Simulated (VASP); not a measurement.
# VOs in VASP: notebook

The runs below take VOs through single point, with PBEsol.

Everything below comes from runs of VASP 6.6.1. Logs are shortened: lines on timing, memory, paths and dates and some standing lists are left out, and cuts for length are marked.

## 1. The cell of the first run

The structure is cubic, space group Pm-3m (No. 221). The conventional cell has a = 3.017 Å, b = 3.017 Å, c = 3.017 Å, α = 90.00°, β = 90.00°, γ = 90.00°. V (site symmetry m-3m) has 8 Os at 2.61 Å and 6 V at 3.02 Å within 3.4 Å. Within 3.4 Å of Os (site symmetry m-3m) lie 8 V at 2.61 Å and 6 Os at 3.02 Å.

## 2. Single point, PBEsol, collinear spin, ferromagnetic start

INCAR reads:

```
SYSTEM = VOs
ALGO = Normal
EDIFF = 1E-6
ENCUT = 520
GGA = PS
ISIF = 2
ISMEAR = -1
ISPIN = 2
LASPH = .TRUE.
LCHARG = .FALSE.
LMAXMIX = 4
LORBIT = 11
LREAL = .FALSE.
LWAVE = .FALSE.
MAGMOM = 1.5 0
NBANDS = 22
NELM = 150
PREC = Accurate
SIGMA = 0.15
```

KPOINTS reads:

```
k-points
0
G
  11 11 11
  0 0 0
```

POSCAR reads:

```
VOs
1.0
    3.0165700000      0.0000000000      0.0000000000
    0.0000000000      3.0165700000      0.0000000000
    0.0000000000      0.0000000000      3.0165700000
V Os
1 1
Direct
    0.0000000000      0.0000000000      0.0000000000
    0.5000000000      0.5000000000      0.5000000000
```

Potentials or basis: VASP PAW PBE potentials, release 64 (V_sv, Os).

The run is started by

```sh
cat potpaw_PBE.64/V_sv/POTCAR potpaw_PBE.64/Os/POTCAR > POTCAR
mpirun -np 1 vasp_std > vasp.out
```

OUTCAR:

```text
SYSTEM = VOs
   EDIFF = 1E-6
   ENCUT = 520
   GGA = PS
   ISIF = 2
   ISMEAR = -1
   ISPIN = 2
   LASPH = .TRUE.
   LORBIT = 11
   LREAL = .FALSE.
   NELM = 150
   PREC = Accurate

 ion  position               nearest neighbor table
   1  0.000  0.000  0.000-   2 2.61   2 2.61   2 2.61   2 2.61   2 2.61   2 2.61   2 2.61   2 2.61

   2  0.500  0.500  0.500-   1 2.61   1 2.61   1 2.61   1 2.61   1 2.61   1 2.61   1 2.61   1 2.61

  LATTYP: Found a simple cubic cell.
 ALAT       =     3.0165700000

  Lattice vectors:

 A1 = (   3.0165700000,   0.0000000000,   0.0000000000)
 A2 = (   0.0000000000,   3.0165700000,   0.0000000000)
 A3 = (   0.0000000000,   0.0000000000,   3.0165700000)

Analysis of symmetry for initial positions (statically):
=====================================================================
 Subroutine PRICEL returns:
 Original cell was already a primitive cell.

 Routine SETGRP: Setting up the symmetry group for a
 simple cubic supercell.

 Subroutine GETGRP returns: Found 48 space group operations
 (whereof 48 operations were pure point group operations)
 out of a pool of 48 trial point group operations.

The static configuration has the point symmetry O_h .

Analysis of symmetry for dynamics (positions and initial velocities):
=====================================================================
 Subroutine PRICEL returns:
 Original cell was already a primitive cell.

 Routine SETGRP: Setting up the symmetry group for a
 simple cubic supercell.

 Subroutine GETGRP returns: Found 48 space group operations
 (whereof 48 operations were pure point group operations)
 out of a pool of 48 trial point group operations.

The dynamic configuration has the point symmetry O_h .

Analysis of structural, dynamic, and magnetic symmetry:
=====================================================================
 Subroutine PRICEL returns:
 Original cell was already a primitive cell.

 Routine SETGRP: Setting up the symmetry group for a
 simple cubic supercell.

 Subroutine GETGRP returns: Found 48 space group operations
 (whereof 48 operations were pure point group operations)
 out of a pool of 48 trial point group operations.

The overall configuration has the point symmetry O_h .

 Subroutine INISYM returns: Found 48 space group operations
 (whereof 48 operations are pure point group operations),
 and found     1 'primitive' translations

----------------------------------------------------------------------------------------

                                     Primitive cell

  volume of cell :      27.4499

  direct lattice vectors                    reciprocal lattice vectors
     3.016570000  0.000000000  0.000000000     0.331502335  0.000000000  0.000000000
     0.000000000  3.016570000  0.000000000     0.000000000  0.331502335  0.000000000
[... 113 lines left out ...]
   IVDW    =     0    specifies the selected vdW correction
   LEPSILON=     F    determine dielectric tensor
   LRPA    =     F    only Hartree local field effects (RPA)
 spin polarized calculation
  energy-cutoff  :      520.00
  volume of cell :       27.45
 maximum number of plane-waves:       752
 NGX is ok and might be reduce to    24
   NGX = 11   NGY = 11   NGZ = 11

 number of electron      20.9999994 magnetization       0.0018683

 Free energy of the ion-electron system (eV)
  ---------------------------------------------------
  ext. energy  EPLUGINS =         0.00000000
  ---------------------------------------------------
  free energy    TOTEN  =       -22.40995237 eV

  energy without entropy =      -22.23144057  energy(sigma->0) =      -22.32069647

 E-fermi :   9.9423     XC(G=0): -13.6436

 val. band max:        9.9076486399   @ k =   0.2727   0.1818   0.0000
 cond. band min:       9.9591078710   @ k =   0.4545   0.2727   0.0000
 fundamental gap:      0.0514592310
 Fermi energy:         9.9422908692

 spin component 1

 k-point     1 :       0.0000    0.0000    0.0000
  band No.  band energies     occupation
      1     -54.6194      1.00000
      2     -28.4932      1.00000
      3     -28.4932      1.00000
      4     -28.4932      1.00000
      5       0.4933      1.00000
      6       3.8562      1.00000
[... 589 lines left out ...]
     21      28.7007      0.00000
     22      29.8576      0.00000

 [... further k-points ...]

 spin component 2

 k-point     1 :       0.0000    0.0000    0.0000
  band No.  band energies     occupation
      1     -54.6174      1.00000
      2     -28.4913      1.00000
      3     -28.4913      1.00000
      4     -28.4913      1.00000
      5       0.4937      1.00000
      6       3.8565      1.00000
[... 589 lines left out ...]
     21      28.7010      0.00000
     22      29.8580      0.00000

 [... further k-points ...]

------------------------ aborting loop because EDIFF is reached ----------------------------------------

  FORCE on cell =-STRESS in cart. coord.  units (eV):
  Direction    XX          YY          ZZ          XY          YZ          ZX
  --------------------------------------------------------------------------------------
  -------------------------------------------------------------------------------------
  Total       -1.2714410     -1.2714410     -1.2714410     -0.0000000      0.0000000     -0.0000000
  in kB      -74.2107055    -74.2107055    -74.2107055     -0.0000000      0.0000000     -0.0000000
  external PRESSURE =     -74.2107055 kB  Pullay stress =       0.0000000 kB

 VOLUME and BASIS-vectors are now :
 -----------------------------------------------------------------------------
  energy-cutoff  :      520.00
  volume of cell :       27.45
      direct lattice vectors                 reciprocal lattice vectors
     3.016570000  0.000000000  0.000000000     0.331502335  0.000000000  0.000000000
     0.000000000  3.016570000  0.000000000     0.000000000  0.331502335  0.000000000
     0.000000000  0.000000000  3.016570000     0.000000000  0.000000000  0.331502335

 POSITION                                       TOTAL-FORCE (eV/Angst)
 -----------------------------------------------------------------------------------
      0.00000      0.00000      0.00000         0.000000      0.000000      0.000000
      1.50829      1.50829      1.50829         0.000000      0.000000      0.000000
 -----------------------------------------------------------------------------------
    total drift:                                0.000000      0.000000      0.000000

  FREE ENERGIE OF THE ION-ELECTRON SYSTEM (eV)
  ---------------------------------------------------
  free  energy   TOTEN  =       -22.4099523685 eV

  energy  without entropy=      -22.2314405704  energy(sigma->0) =      -22.32069647

 total charge

# of ion       s       p       d       tot
------------------------------------------
    1        2.318   6.289   3.033  11.640
    2        0.682   0.682   6.006   7.370
--------------------------------------------------
tot          2.999   6.971   9.039  19.009

 magnetization (x)

# of ion       s       p       d       tot
------------------------------------------
    1        0.000   0.000   0.002   0.002
    2       -0.000   0.000  -0.000  -0.000
--------------------------------------------------
tot          0.000   0.000   0.001   0.001
```

OSZICAR:

```text
N       E                     dE             d eps       ncg     rms          rms(c)
DAV:   1     0.185628650296E+03    0.18563E+03   -0.10146E+04  4928   0.100E+03
DAV:   2    -0.189143716589E+02   -0.20454E+03   -0.19277E+03  5096   0.334E+02
DAV:   3    -0.248265045241E+02   -0.59121E+01   -0.58532E+01  5792   0.609E+01
DAV:   4    -0.248589287029E+02   -0.32424E-01   -0.32417E-01  5174   0.479E+00
DAV:   5    -0.248591457510E+02   -0.21705E-03   -0.21705E-03  5786   0.398E-01    0.257E+01
DAV:   6    -0.243404308557E+02    0.51871E+00   -0.18310E+01  5312   0.328E+01    0.153E+01
DAV:   7    -0.230034688157E+02    0.13370E+01   -0.19708E+01  5750   0.271E+01    0.836E+00
DAV:   8    -0.224159235152E+02    0.58755E+00   -0.20620E+00  5270   0.106E+01    0.185E+00
DAV:   9    -0.224154310314E+02    0.49248E-03   -0.45260E-02  5402   0.164E+00    0.802E-01
DAV:  10    -0.224107729604E+02    0.46581E-02   -0.34022E-03  5336   0.357E-01    0.357E-01
DAV:  11    -0.224098761774E+02    0.89678E-03   -0.17584E-03  5424   0.370E-01    0.119E-01
DAV:  12    -0.224099330042E+02   -0.56827E-04   -0.18369E-04  5600   0.970E-02    0.674E-02
DAV:  13    -0.224099385632E+02   -0.55590E-05   -0.36954E-05  5466   0.402E-02    0.322E-02
DAV:  14    -0.224099445223E+02   -0.59591E-05   -0.15464E-05  5590   0.173E-02    0.192E-02
DAV:  15    -0.224099494391E+02   -0.49168E-05   -0.10042E-05  4104   0.150E-02    0.110E-02
DAV:  16    -0.224099515545E+02   -0.21154E-05   -0.62565E-06  3260   0.110E-02    0.590E-03
DAV:  17    -0.224099523685E+02   -0.81395E-06   -0.35227E-06  3072   0.781E-03
   1 F= -.22409952E+02 E0= -.22320696E+02  d E =-.178512E+00  mag=     0.0004
```

stdout:

```text
POSCAR found type information on POSCAR V Os
 POSCAR found :  2 types and       2 ions
 scaLAPACK will be used
 -----------------------------------------------------------------------------
|                                                                             |
|                                                                             |
|     You enforced a specific xc type in the INCAR file but a different       |
|     I HOPE YOU KNOW WHAT YOU ARE DOING!                                     |
|                                                                             |
 -----------------------------------------------------------------------------

 LDA part: xc-table for (Slater+PW92), standard interpolation
 POSCAR, INCAR and KPOINTS ok, starting setup
 FFT: planning ... GRIDC
 FFT: planning ... GRID_SOFT
 FFT: planning ... GRID
 WAVECAR not read
 entering main loop
```

Run time: 37 s. Hardware: 1 thread of AMD EPYC 9R45 (Zen 5), shared host; peak memory 0.16 GiB.

Results:

| Property | Result |
| --- | --- |
| Free energy | -22.4100 eV |
| Pressure | -7.4 GPa |
| Net moment | 0.00 μB per cell |
| Valence electrons inside the program's atomic spheres | V 11.64; Os 7.37 |

Caveat: the cell stands under tension; the moments typed at the start vanished in this run; the PAW data sets were made with another functional, which shifts forces and pressure a little; spin-orbit coupling is left out, which moves the levels of the heavy elements.

(Continued in part 2 of 4.)
